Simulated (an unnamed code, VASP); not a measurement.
# CuTe: VASP beside the unnamed code, part 2 of 2

Wanted: the spread between two codes on one cell, functional and k mesh. Of the first pair: The structure shown is the start of the unnamed-code relaxation below; VASP solves that cell, so the two are compared at the walk's first step.

VASP 6.6.1 and the unnamed code.

So far: Set-up; the unnamed code: relaxation, PBE; VASP: single point, PBE, start cell, pair 1.

## 3. VASP: single point, PBE, start cell, pair 1 (continued)

Level of this step: PBE, no spin polarisation; plane waves and PAW (Te, Cu) (VASP).

Numbers of over 12 decimals in the logs are rounded to 6 here.

From OUTCAR (step 3):

```text
ion  position               nearest neighbor table
   1  0.000  0.000  0.368-   3 2.57   4 2.57   4 2.57   3 2.57
   2  0.500  0.500  0.262-   3 2.57   4 2.57   3 2.57   4 2.57
   3  0.500  0.000  0.315-   1 2.57   1 2.57   2 2.57   2 2.57
   4  0.000  0.500  0.315-   1 2.57   1 2.57   2 2.57   2 2.57

  LATTYP: Found a simple tetragonal cell.
 ALAT       =     4.0172320000
 C/A-ratio  =     7.5208830359

 Subroutine GETGRP returns: Found 16 space group operations
 (whereof  8 operations were pure point group operations)

The static configuration has the point symmetry C_4v.
 The point group associated with its full space group is D_4h.

 Found     10 irreducible k-points:

   k-points           NKPTS =     10   k-points in BZ     NKDIM =     10   number of bands    NBANDS=     23

   dimension x,y,z NGX =    30 NGY =   30 NGZ =  240
   dimension x,y,z NGXF=    60 NGYF=   60 NGZF=  480

   ENCUT  =  520.0 eV  38.22 Ry    6.18 a.u.   7.47  7.47 56.18*2*pi/ulx,y,z

   NELECT =      34.0000    total number of electrons

 k-points in reciprocal lattice and weights: Automatic mesh
   0.00000000  0.00000000  0.00000000       0.020
   0.14285714  0.00000000  0.00000000       0.082
   0.28571429  0.00000000  0.00000000       0.082
   0.42857143  0.00000000  0.00000000       0.082
   0.14285714  0.14285714  0.00000000       0.082
   0.28571429  0.14285714  0.00000000       0.163
   0.42857143  0.14285714  0.00000000       0.163
   0.28571429  0.28571429  0.00000000       0.082
   0.42857143  0.28571429  0.00000000       0.163
   0.42857143  0.42857143  0.00000000       0.082

 dipolmoment           0.000000      0.000000      0.000001 electrons x Angstroem

 average (electrostatic) potential at core
       1 -97.2621       2 -97.2621       3 -74.3574       4 -74.3574

 E-fermi :  -3.1688

 k-point     1 :       0.0000    0.0000    0.0000
  band No.  band energies     occupation
    ...
     12      -5.3136      2.00000
     13      -4.9646      2.00000
     14      -4.2782      2.00000
     15      -4.2782      2.00000
     16      -3.2764      1.79148
     17      -2.0138      0.00000
     18      -2.0138      0.00000
     19       0.2426      0.00000
     20       0.4276      0.00000
     21       0.9218      0.00000
    ...

 k-point     2 :       0.1429    0.0000    0.0000
  band No.  band energies     occupation
    ...
     12      -5.3622      2.00000
     13      -5.1685      2.00000
     14      -4.9222      2.00000
     15      -3.9690      2.00000
     16      -3.2353      1.58148
     17      -2.7509      0.00047
     18      -2.0212      0.00000
     19       0.5512      0.00000
     20       0.8444      0.00000
     21       1.6604      0.00000
    ...

 k-point     3 :       0.2857    0.0000    0.0000
  band No.  band energies     occupation
    ...
     13      -5.5025      2.00000
     14      -5.4657      2.00000
     15      -3.5633      1.99925
     16      -3.3967      1.97923
     17      -3.2502      1.67175
     18      -2.0895      0.00000
     19       0.5471      0.00000
     20       1.3740      0.00000
     21       1.5263      0.00000
     22       2.4686      0.00000
    ...

  Total       -0.1404870     -0.1404870      2.7719874      0.0000000      0.0000000     -0.0000000
  in kB       -0.4616332     -0.4616332      9.1086133      0.0000000      0.0000000     -0.0000000
  external PRESSURE =       2.7284490 kB  Pullay stress =       0.0000000 kB

  energy-cutoff  :      520.00
  volume of cell :      487.58
      direct lattice vectors                 reciprocal lattice vectors
     4.017232000  0.000000000  0.000000000     0.248927620  0.000000000  0.000000000
     0.000000000  4.017232000  0.000000000     0.000000000  0.248927620  0.000000000
     0.000000000  0.000000000 30.213132000     0.000000000  0.000000000  0.033098191

 POSITION                                       TOTAL-FORCE (eV/Angst)
 -----------------------------------------------------------------------------------
      0.00000      0.00000     11.10972         0.000000     -0.000000      0.868225
      2.00862      2.00862      7.90316         0.000000      0.000000     -0.868225
      2.00862      0.00000      9.50644         0.000000      0.000000     -0.000000
      0.00000      2.00862      9.50644         0.000000     -0.000000     -0.000000
 -----------------------------------------------------------------------------------
    total drift:                                0.000000      0.000000      0.000094

  FREE ENERGIE OF THE ION-ELECTRON SYSTEM (eV)
  ---------------------------------------------------
  free  energy   TOTEN  =       -13.7081850522 eV

  energy  without entropy=      -13.6854736371  energy(sigma->0) =      -13.69682934

 vacuum level on the upper side and lower side of the slab         2.071         2.071

 total charge
# of ion       s       p       d       tot
------------------------------------------
    1        1.377   1.949   0.049   3.375
    2        1.377   1.949   0.049   3.375
    3        0.409   0.386   9.174   9.969
    4        0.409   0.386   9.174   9.969
--------------------------------------------------
tot          3.573   4.670  18.446  26.689

[... 3 further parts left out ...]
```

This run has no spin polarisation, so a moment on Cu, if there is one, isn't seen.

## 4. Comparison

Known differences besides the potentials themselves: the unnamed code cuts the interaction across the vacuum, VASP repeats the sheet with a dipole correction (LDIPOL); the data sets hold 70 valence electrons in the unnamed code (on its default PAW (the set named soft_2) files) and 34 in VASP; the cutoff is 420 eV in the unnamed code and 520 eV in VASP. Total energies have different zeros and are not compared.

Forces (eV/Å; atoms numbered as in POSCAR):

```csv
atom,"unnamed code x, y, z","VASP x, y, z"
Te1,"0.000, 0.000, 0.837","0.000, 0.000, 0.868"
Te2,"0.000, 0.000, -0.837","0.000, 0.000, -0.868"
Cu3,"0.000, 0.000, 0.000","0.000, 0.000, 0.000"
Cu4,"0.000, 0.000, 0.000","0.000, 0.000, 0.000"
```

The forces differ by 13 meV/Å r.m.s., which is 3.6 % of the r.m.s. force of 0.354 eV/Å (both taken over all components). Where the cell holds vacuum, a pressure given here is an average over it and none of the material.

## 5. Further runs

Further runs change the set-up of one program: the unnamed code's method, potentials or start, or VASP's data sets, cutoff or form of LDA. The table gives that difference for each run.

```
                                    run  r.m.s. force difference (meV/Å)
                               as above                               13
VASP with the data sets Te_sv_GW and Cu                               17
```

## 6. The unnamed code: relaxation, PBE

This run makes the geometry at which the two programs are then compared.

The structure compared here is the end of the unnamed-code relaxation.

This is the run of step 2 again, met here at its other cell.

## 7. VASP: single point, PBE, relaxed cell, pair 2

The same cell, functional, mesh and smearing now go to VASP, with its own data sets.

The input, INCAR:

```
SYSTEM = CuTe
PREC = Accurate
ENCUT = 520
EDIFF = 1E-06
NELM = 120
ISMEAR = -1
SIGMA = 0.05
LREAL = .FALSE.
ALGO = Normal
GGA = PE
NBANDS = 23
LASPH = .TRUE.
LORBIT = 11
LWAVE = .FALSE.
LCHARG = .FALSE.
ISIF = 2
LDIPOL = .TRUE.
IDIPOL = 3
DIPOL = 0.5 0.5 0.315
LVHAR = .TRUE.
GGA_COMPAT = .FALSE.
NELMDL = -8
```

The input, POSCAR:

```
CuTe
1.0
    3.7804269231      0.0000000000      0.0000000000
    0.0000000000      3.7804269231      0.0000000000
    0.0000000000      0.0000000000     30.2131321834
Te Cu
2 2
Direct
    1.0000000000      1.0000000000      0.3745639172
    0.5000000000      0.5000000000      0.2547280335
    0.5000000000      1.0000000000      0.3146459754
    1.0000000000      0.5000000000      0.3146459754
```

The input, KPOINTS:

```
Automatic mesh
0
Gamma
7 7 1
0 0 0
```

The projector-augmented-wave data sets are Te and Cu (PBE family, release 64).

Launch:

```bash
$ mpirun -np 1 vasp_std
```

The log of the run:

```text
[... set-up lines as in an earlier step ...]
 entering main loop
       N       E                     dE             d eps       ncg     rms          rms(c)
DAV:   1     0.249523898537E+03    0.24952E+03   -0.10877E+04   460   0.111E+03
DAV:   2     0.107166008011E+02   -0.23881E+03   -0.22416E+03   481   0.268E+02
DAV:   3    -0.143120266705E+02   -0.25029E+02   -0.24226E+02   642   0.101E+02
DAV:   4    -0.158626946026E+02   -0.15507E+01   -0.15233E+01   641   0.288E+01
[...]
DAV:  25    -0.139358652763E+02   -0.42588E-05   -0.24364E-07   412   0.635E-03    0.247E-03
DAV:  26    -0.139358708392E+02   -0.55629E-05   -0.49803E-07   378   0.186E-02    0.215E-03
DAV:  27    -0.139358716490E+02   -0.80983E-06   -0.32782E-07   419   0.159E-02
   1 F= -.13935872E+02 E0= -.13927929E+02  d E =-.158862E-01
```

From OUTCAR (step 7):

```text
  Total        0.0467916      0.0467916      0.1149275      0.0000000     -0.0000000      0.0000000
  in kB        0.1736204      0.1736204      0.4264392      0.0000000     -0.0000000      0.0000000
  external PRESSURE =       0.2578933 kB  Pullay stress =       0.0000000 kB

 POSITION                                       TOTAL-FORCE (eV/Angst)
 -----------------------------------------------------------------------------------
      0.00000      0.00000     11.31675        -0.000000      0.000000      0.039021
      1.89021      1.89021      7.69613        -0.000000     -0.000000     -0.039021
      1.89021      0.00000      9.50644         0.000000     -0.000000      0.000000
      0.00000      1.89021      9.50644        -0.000000      0.000000      0.000000
 -----------------------------------------------------------------------------------
    total drift:                                0.000000      0.000000      0.000077

  FREE ENERGIE OF THE ION-ELECTRON SYSTEM (eV)
  ---------------------------------------------------
  free  energy   TOTEN  =       -13.9358716490 eV

  energy  without entropy=      -13.9199854221  energy(sigma->0) =      -13.92792854

[... 1 part as in an earlier step ...]

[... 2 further parts left out ...]
[key lines of the parts left out:]
E-fermi :  -2.5192
```

## 8. Differences

What differs besides the data sets and the points named for the pairs above, as far as they apply: the data sets hold 70 valence electrons in the unnamed code (on its default PAW (the set named soft_2) files) and 34 in VASP. Total energies have different zeros and are not compared.

The largest component of a force difference here is 41 meV/Å. Where the cell holds vacuum, a pressure given here is an average over it and none of the material.

## 9. Results

| Property | Result |
| --- | --- |
| r.m.s. force difference (single point, PBE, start cell, pair 1) | 3.6 % of the r.m.s. force |
| r.m.s. force difference (single point, PBE, relaxed cell, pair 2) | 17 meV/Å |

In words: The r.m.s. force difference is 17 meV/Å (single point, PBE, relaxed cell, pair 2), beyond the 12 meV/Å picked in this series as the mark of a large difference. The data sets hold unlike numbers of valence electrons (70 in the unnamed code and 34 in VASP), so part of the differences may come from the potentials. Single point, PBE, start cell, pair 1, VASP with the data sets Te_sv_GW and Cu: r.m.s. force difference goes from 13 to 17 meV/Å. What causes the difference of the single point, PBE, relaxed cell, pair 2 pair stays open here. Such differences can come from data sets, numerical settings and the points named under the comparisons, not from the functional's error against experiment.

[Lines on the potential files, build, host, timing and source positions are cut from VASP's logs without a mark.]

[Logs are printed without paths, hosts, clocks, repeated set-up lines and the standing remarks that a program may print on its own settings, such as how far it seeks lower states.]

[Hosts, paths, dates, database ids (printed as entryN), source tags and the programs' standing remarks are cut or masked in the printed files.]

[VASP runs that did not converge can be left out without a line of their own.]
